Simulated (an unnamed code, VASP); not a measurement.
## Cross-check of Rb2Te between VASP and the unnamed code

One calculation is typed for both programs; each brings its own data sets and cutoff. How far apart do they land? The cell is taken from a series of VASP runs on this material, whose earlier steps may have relaxed, scaled or displaced it; both programs get it as it stands. Other levels of theory on this material are compared in a session of their own.

Main program and level: unnamed code; plane waves, with VASP 6.6.1 beside it; single point at LDA, spin-orbit coupling.

## Step 1: The structure

It takes space group Fm-3m (No. 225, cubic). Conventional cell: a = 8.562 Å, b = 8.562 Å, c = 8.562 Å, α = 90.00°, β = 90.00°, γ = 90.00°. Rb has 4 Te at 3.71 Å nearest. Te has 8 Rb at 3.71 Å nearest. Farther neighbours and most contacts between anions are not listed.

## Step 2: unnamed code: single point, LDA, spin-orbit coupling

The unnamed code runs on its fully relativistic PAW (standard-fr) files.

A single point gives forces, pressure and levels at one fixed geometry, so differences don't come from the geometry; what else differs is listed under the comparison.

File input.yaml:

```yaml
crystal:
  lattice:
    - [0.0, 4.281104, 4.281104]
    - [4.281104, 0.0, 4.281104]
    - [4.281104, 4.281104, 0.0]
  atoms:
    - { symbol: Rb, position: [0.25, 0.25, 0.25] }
    - { symbol: Rb, position: [0.75, 0.75, 0.75] }
    - { symbol: Te, position: [0.0, 0.0, 0.0] }
hamiltonian:
  xc: lda
  pseudopotentials: { kind: paw_fr }
magnetization:
  noncollinear: true
  spin_orbit: true
kpoints:
  mp_grid: { grid: [6, 6, 6] }
scf:
  occupations: { method: gaussian, width: 0.02 }
  n_extra_bands: 8
output:
  forces: true
  stress: true
  eigenvalues: true
```

On the command line:

```
$ dft run input.yaml --threads 2 --pin off --max-ram 4608MiB --backend cpu --events-out ev --progress --plain --runs-dir out
```

Numbers of over 12 decimals in the logs are rounded to 6 here.

Output:

```text
scf.n_extra_bands = 8 over 34 filled bands (N_el = 34.0): the run solves 42 bands
Engine: dft, aarch64-unknown-linux-gnu
Pseudopotentials: kind: paw_fr
Pseudopotential: Rb, paw_fr, valence charge 9, recommended cutoff 420 eV (normal), Rb.paw#standard-fr
Pseudopotential: Te, paw_fr, valence charge 16, recommended cutoff 420 eV (normal), Te.paw#standard-fr
Functional definition: SPW92
  exchange = slater_x
  correlation = pw_c
non-collinear run that drives no moment, with spin-orbit: no starting moment large enough to seed its density (crystal.atoms[].spin), no starting occupations that ask for one, no magnetisation constraint and no magnetic field, so the semilocal B_xc is pinned to zero
Crystal: 3 atoms, lattice volume = 156.927 Å³
Basis set: ecut = 420 eV, 3119 PW (Γ)
Bands: 42, of which v1, the nominal top of the filled ones, is band 34 counted from 1 (33 counted from 0)
Symmetry: 48 space group operations + 48 with time reversal
Magnetic group: BNS 225.117 (UNI 1619), of the structure as read, at distance tolerance 5.4e-5 Å
k-points: 16 of 216
Projection manifold: j_resolved (fully-relativistic pseudo-atomic orbitals)
Non-local potential: Rb, projectors of the file, l = 0: 3, l = 1: 4, l = 2: 4
Non-local potential: Te, projectors of the file, l = 0: 2, l = 1: 4, l = 2: 4, l = 3: 4
PAW form: soft (Blöchl's): semilocal exchange-correlation on the pseudo side does not see the compensation charge
PAW frozen core: Rb, regenerated for the run's functional, and the local potential with it (the file was generated under x = pbe(κ = 0.804, μ = 0.219515), c = pbe(β = 0.066725))
PAW frozen core: Te, regenerated for the run's functional, and the local potential with it (the file was generated under x = pbe(κ = 0.804, μ = 0.219515), c = pbe(β = 0.066725))
PAW one-centre angular grid: Rb, 110 points (default); XC on 64 Gauss nodes
PAW one-centre angular grid: Te, 590 points (default); XC on 64 Gauss nodes
Initial density: superposition of atomic densities (chi_scale 0.1, normalization cell, long waves kept (reshape's long-wave potential 0.00 eV rms))
Initial wavefunctions: pseudopotential atomic-orbital guess
Functional: x = slater, c = lda
SCF iter   1: F=—  HF=-13176.002757 eV  |F-HF|=—  |Δ(HF+E_count)|=         —  Δρ=2.58e-2  dr2=1.79e0  dr2_m=0.00e0 (ungated)  ethr=3.10e-3  |M|=0.00e0 ∫|m|=0.00e0 μB  |m|>n=0.0e0 m-floor=0.0e0 τ_xc=0.0e0  β_m=0.30  ⟨swp⟩=12.9  Hψ=2002  notcnv=0
preconditioner: auto → Resta (q_TF=auto, 2.114 Å⁻¹)  ε∞=2.3  [insulator: Δε(μ)=1.067 eV  Ē_g=11.654 eV  σ=0.020 eV  W_gap=1.00  n_scr=26 (ndim 8)  ℏωp=13.3 eV  f_vac=0.027  D(μ)=0.00/eV (n_scr^D=0)  ε∞_Penn≈2.3]
spin=Noncollinear: Resta preconditioning applied to the charge; magnetization (m_x, m_y, m_z) channels mix plain (no charge-response kernel on spin).
SCF iter   2: F=—  HF=-13175.503589 eV  |F-HF|=—  |Δ(HF+E_count)|=   4.99e-1  Δρ=1.50e-2  dr2=5.71e-1  dr2_m=0.00e0 (ungated)  ethr=3.10e-3  |M|=0.00e0 ∫|m|=0.00e0 μB  |m|>n=0.0e0 m-floor=0.0e0 τ_xc=0.0e0  β_m=0.47  ⟨swp⟩=3.9  Hψ=726  notcnv=0  defer=46
SCF iter   3: F=—  HF=-13175.298482 eV  |F-HF|=—  |Δ(HF+E_count)|=   2.05e-1  Δρ=3.88e-3  dr2=5.64e-2  dr2_m=0.00e0 (ungated)  ethr=1.68e-3  |M|=0.00e0 ∫|m|=0.00e0 μB  |m|>n=0.0e0 m-floor=0.0e0 τ_xc=0.0e0  β_m=0.73  ⟨swp⟩=4.0  Hψ=660  notcnv=0  defer=48
SCF iter   4: F=—  HF=-13175.289791 eV  |F-HF|=—  |Δ(HF+E_count)|=   8.69e-3  Δρ=6.28e-4  dr2=2.25e-3  dr2_m=0.00e0 (ungated)  ethr=1.66e-4  |M|=0.00e0 ∫|m|=0.00e0 μB  |m|>n=0.0e0 m-floor=0.0e0 τ_xc=0.0e0  β_m=0.82  ⟨swp⟩=3.0  Hψ=512  notcnv=0  defer=48
SCF iter   5: F=—  HF=-13175.290808 eV  |F-HF|=—  |Δ(HF+E_count)|=   1.02e-3  Δρ=1.99e-4  dr2=1.28e-4  dr2_m=0.00e0 (ungated)  ethr=6.62e-6  |M|=0.00e0 ∫|m|=0.00e0 μB  |m|>n=0.0e0 m-floor=0.0e0 τ_xc=0.0e0  β_m=0.91  ⟨swp⟩=2.1  Hψ=388  notcnv=0  defer=48
SCF iter   6: F=—  HF=-13175.290991 eV  |F-HF|=—  |Δ(HF+E_count)|=   1.83e-4  Δρ=2.99e-5  dr2=2.06e-6  dr2_m=0.00e0 (ungated)  ethr=3.78e-7  |M|=0.00e0 ∫|m|=0.00e0 μB  |m|>n=0.0e0 m-floor=0.0e0 τ_xc=0.0e0  β_m=0.95  ⟨swp⟩=2.0  Hψ=393  notcnv=0  defer=48
SCF iter   7: F=—  HF=-13175.291048 eV  |F-HF|=—  |Δ(HF+E_count)|=   5.71e-5  Δρ=5.50e-6  dr2=5.96e-8  dr2_m=0.00e0 (ungated)  ethr=2.94e-10  |M|=0.00e0 ∫|m|=0.00e0 μB  |m|>n=0.0e0 m-floor=0.0e0 τ_xc=0.0e0  β_m=0.93  ⟨swp⟩=13.6  Hψ=2143  notcnv=0
SCF iter   8: F=-13175.291048 eV  HF=-13175.291048 eV  |F-HF|=1.30e-9  |Δ(HF+E_count)|=   6.35e-8  Δρ=8.88e-7  dr2=9.61e-10  dr2_m=0.00e0 (ungated)  ethr=1.75e-10  |M|=0.00e0 ∫|m|=0.00e0 μB  |m|>n=0.0e0 m-floor=0.0e0 τ_xc=0.0e0  ⟨swp⟩=2.5  Hψ=1059  notcnv=0
SCF 1 converged in 8 iterations: F = -13175.291048 eV  dr2 = 9.61e-10
  greatest PAW one-centre occupation: 0.999 electrons in one spin orbital (limit 2), on the Te atom at site 2 (counted from 0), in its partial waves of l = 2
SCF converged after 8 iterations
Magnetization: |M| = 0.0000 μB,  M = (+0.0000, +0.0000, +0.0000) μB
Absolute magnetization: 0.0000 μB (∫|m|)
  site 0: m = (+0.0000, +0.0000, +0.0000) μB, |m| = 0.0000 μB  (R = 1.53 Å)
  site 1: m = (+0.0000, +0.0000, +0.0000) μB, |m| = 0.0000 μB  (R = 1.53 Å)
  site 2: m = (+0.0000, +0.0000, +0.0000) μB, |m| = 0.0000 μB  (R = 1.53 Å)
Free energy (F): -13175.291048 eV
Harris-Foulkes:  -13175.291048 eV  (|F-HF|=1.30e-9)
Internal energy: -13175.291048 eV  (E = F + TS)
E sigma→0 (E₀):  -13175.291048 eV
Fermi energy:    3.410734 eV
--- Per-component energies (eV) ---
  E_band       = -507.374237
  E_kinetic    = 567.430020
  E_local      = -3121.494385  (includes V_loc(G=0)·N_el)
  E_nonlocal   = 51.134912
  E_hartree    = 1418.403424
  E_xc         = -381.774351
  E_vxc        = -377.355648  (∫ρ·V_xc dr)
  E_paw        = -9561.825366  (= ΣΔE_a)
  E_vpaw       = -463.894645  (= ΣTr[D̂ρ^β])
  E_aug_tail   = -0.000225  (compensation charges beyond the density's cutoff)
  E_ewald      = -2148.394585
  E_core_change = 1.229508  (= ΣΔE_core)
  E_smearing   = -0.000000  (= −TS)
  E_closure    = -0.000000  (closes the sum)
  Σ components = -13175.291048   (vs F -13175.291048, Δ=0.00e0)
--- Forces (eV/Å), atoms counted from 1 ---
  atom   1  Rb    -0.00000000     0.00000000     0.00000000
  atom   2  Rb    -0.00000000     0.00000000    -0.00000000
  atom   3  Te     0.00000000    -0.00000000     0.00000000
  max |Σ_I F_I| component: 4.63e-17 eV/Å
--- Stress (GPa, compression-positive) ---
       -1.246917       0.000000       0.000000
        0.000000      -1.246917      -0.000000
        0.000000       0.000000      -1.246917
  P = ⅓ Tr σ = -1.2469 GPa (-12.469 kbar)
--- Band table (eV; the first three rows and the last of 16) ---
  k-point 0: bands = [... 30 lower, 2.4861, 2.4861, 2.4861, 2.4861, 4.1404, 4.1404, 6.7428, 6.7428, ... 4 higher]
  k-point 1: bands = [... 30 lower, 2.3660, 2.3660, 2.5208, 2.5208, 4.6539, 4.6539, 6.7781, 6.7781, ... 4 higher]
  k-point 2: bands = [... 30 lower, 2.3038, 2.3038, 2.5916, 2.5916, 5.5324, 5.5324, 6.9131, 6.9131, ... 4 higher]
  k-point 15: bands = [... 30 lower, 2.2891, 2.2891, 2.5942, 2.5942, 5.4537, 5.4537, 6.5519, 6.5519, ... 4 higher]
```

Wall time 16 s (2 threads of Arm Neoverse N1, shared host); peak memory 0.65 GiB; 31 s of CPU time.

The run ends at a pressure of -1.25 GPa.

## Step 3: VASP: single point, LDA, spin-orbit coupling

The same cell, functional (in two slightly different forms), mesh and smearing now go to VASP, with its own data sets and cutoff.

Lines of VASP's logs that name or quote its potential files are left out.

File INCAR:

```
SYSTEM = Rb2Te
PREC = Accurate
ENCUT = 400
EDIFF = 1E-08
NELM = 100
ISMEAR = 0
SIGMA = 0.02
LREAL = .FALSE.
ALGO = Normal
GGA = CA
LNONCOLLINEAR = .TRUE.
MAGMOM = 0 0 0 0 0 0 0 0 0
NBANDS = 36
GGA_COMPAT = .FALSE.
LASPH = .TRUE.
LSORBIT = .TRUE.
LORBIT = 11
LWAVE = .FALSE.
LCHARG = .FALSE.
KPAR = 4
```

File POSCAR:

```
Rb2Te
1.0
    0.0000000000      4.2811040000      4.2811040000
    4.2811040000      0.0000000000      4.2811040000
    4.2811040000      4.2811040000      0.0000000000
Rb Te
2 1
Direct
    0.2500000000      0.2500000000      0.2500000000
    0.7500000000      0.7500000000      0.7500000000
    0.0000000000      0.0000000000      0.0000000000
```

File KPOINTS:

```
Automatic mesh
0
Gamma
6 6 6
0 0 0
```

File KPOINTS_OPT:

```
points round the band edges
26
Reciprocal
  0.5000000000   0.0000000000   0.5000000000 1
  0.0000000000   0.0000000000   0.0000000000 1
  0.5000000000  -0.0054508709   0.4945491291 1
  0.5000000000   0.0054508709   0.5054508709 1
  0.4945491291   0.0000000000   0.4945491291 1
  0.5054508709   0.0000000000   0.5054508709 1
  0.4945491291  -0.0054508709   0.5000000000 1
  0.5054508709   0.0054508709   0.5000000000 1
  0.5000000000  -0.0204407659   0.4795592341 1
  0.5000000000   0.0204407659   0.5204407659 1
  0.4795592341   0.0000000000   0.4795592341 1
  0.5204407659   0.0000000000   0.5204407659 1
  0.4795592341  -0.0204407659   0.5000000000 1
  0.5204407659   0.0204407659   0.5000000000 1
 -0.0000000000  -0.0054508709  -0.0054508709 1
  0.0000000000   0.0054508709   0.0054508709 1
 -0.0054508709   0.0000000000  -0.0054508709 1
  0.0054508709   0.0000000000   0.0054508709 1
 -0.0054508709  -0.0054508709   0.0000000000 1
  0.0054508709   0.0054508709   0.0000000000 1
 -0.0000000000  -0.0204407659  -0.0204407659 1
  0.0000000000   0.0204407659   0.0204407659 1
 -0.0204407659   0.0000000000  -0.0204407659 1
  0.0204407659   0.0000000000   0.0204407659 1
 -0.0204407659  -0.0204407659   0.0000000000 1
  0.0204407659   0.0204407659   0.0000000000 1
```

PAW data sets: Rb_sv and Te (LDA family, release 64).

On the command line:

```
$ mpirun -np 4 vasp_ncl
```

Output:

```text
[banner, memory and clock lines left out]
running    4 mpi-ranks, on    1 nodes
 distrk:  each k-point on    1 cores,    4 groups
 distr:  one band on    1 cores,    1 groups

 POSCAR found type information on POSCAR RbTe
 POSCAR found :  2 types and       3 ions
 LDA part: xc-table for (Slater(with rela. corr.)+CA(PZ))
 , standard interpolation
 POSCAR, INCAR and KPOINTS ok, starting setup
 FFT: planning ... GRIDC
 FFT: planning ... GRID_SOFT
 FFT: planning ... GRID
 WAVECAR not read
 entering main loop
       N       E                     dE             d eps       ncg     rms          rms(c)
DAV:   1     0.136263002357E+03    0.13626E+03   -0.80933E+03  1152   0.870E+02
DAV:   2     0.408355763990E+01   -0.13218E+03   -0.12608E+03  1388   0.204E+02
DAV:   3    -0.946830986959E+01   -0.13552E+02   -0.13502E+02  1708   0.610E+01
DAV:   4    -0.990940135918E+01   -0.44109E+00   -0.44015E+00  1676   0.116E+01
DAV:   5    -0.992563482533E+01   -0.16233E-01   -0.16232E-01  1604   0.179E+00    0.521E+00
DAV:   6    -0.919440196117E+01    0.73123E+00   -0.92054E-01  1344   0.450E+00    0.356E+00
DAV:   7    -0.907145180071E+01    0.12295E+00   -0.61759E-01  1396   0.283E+00    0.260E+00
DAV:   8    -0.907503221133E+01   -0.35804E-02   -0.10119E-01  1548   0.109E+00    0.116E+00
DAV:   9    -0.907398283780E+01    0.10494E-02   -0.29390E-02  1296   0.712E-01    0.278E-01
DAV:  10    -0.907306734566E+01    0.91549E-03   -0.52760E-03  1412   0.290E-01    0.207E-01
DAV:  11    -0.907354023517E+01   -0.47289E-03   -0.46788E-04  1360   0.761E-02    0.112E-01
DAV:  12    -0.907404449991E+01   -0.50426E-03   -0.27478E-04  1228   0.599E-02    0.354E-02
DAV:  13    -0.907406601297E+01   -0.21513E-04   -0.29159E-05  1664   0.150E-02    0.278E-02
DAV:  14    -0.907407952644E+01   -0.13513E-04   -0.13327E-05  1244   0.167E-02    0.790E-03
DAV:  15    -0.907408029161E+01   -0.76517E-06   -0.37175E-06  1488   0.720E-03    0.376E-03
DAV:  16    -0.907408016603E+01    0.12558E-06   -0.73083E-07  1392   0.440E-03    0.104E-03
DAV:  17    -0.907408013407E+01    0.31959E-07   -0.64286E-08  1596   0.126E-03    0.600E-04
DAV:  18    -0.907408013934E+01   -0.52671E-08   -0.20333E-08  1104   0.646E-04
   1 F= -.90740801E+01 E0= -.90740801E+01  d E =-.131916E-15  mag=     0.0000    -0.0000     0.0000
 Start KPOINTS_OPT (optional k-point list driver)
k-point batch [1-16\26]
       N       E                     dE             ncg
DAV:   1    -0.186242381703E+04   -0.81733E+04     1152
DAV:   2    -0.390452886677E+04   -0.20421E+04     1404
DAV:   3    -0.410738986615E+04   -0.20286E+03     1644
DAV:   4    -0.411519712137E+04   -0.78073E+01     1808
DAV:   5    -0.411544090816E+04   -0.24379E+00     1596
DAV:   6    -0.411544534935E+04   -0.44412E-02     1784
DAV:   7    -0.411544544379E+04   -0.94444E-04     1692
DAV:   8    -0.411544544640E+04   -0.26085E-05     1848
DAV:   9    -0.411544544646E+04   -0.57764E-07     1476
DAV:  10    -0.411544544646E+04   -0.13879E-08     1152
k-point batch [17-26\26]
       N       E                     dE             ncg
DAV:   1     0.733931254492E+03   -0.13383E+04      720
DAV:   2    -0.525568866032E+03   -0.12595E+04      912
DAV:   3    -0.632586306566E+03   -0.10702E+03      928
DAV:   4    -0.637159662858E+03   -0.45734E+01     1208
DAV:   5    -0.637261709218E+03   -0.10205E+00     1072
DAV:   6    -0.637263827172E+03   -0.21180E-02     1144
DAV:   7    -0.637263878292E+03   -0.51120E-04     1088
DAV:   8    -0.637263880700E+03   -0.24081E-05     1176
DAV:   9    -0.637263880751E+03   -0.50721E-07      952
DAV:  10    -0.637263880754E+03   -0.27142E-08      744
```

[end of part 1 of 2]

[Lines on the potential files, build, host, timing and source positions are cut from VASP's logs without a mark.]

[Logs are printed without paths, hosts, clocks, repeated set-up lines and the standing remarks that a program may print on its own settings, such as how far it seeks lower states.]

[Hosts, paths, dates, database ids (printed as entryN), source tags and the programs' standing remarks are cut or masked in the printed files.]
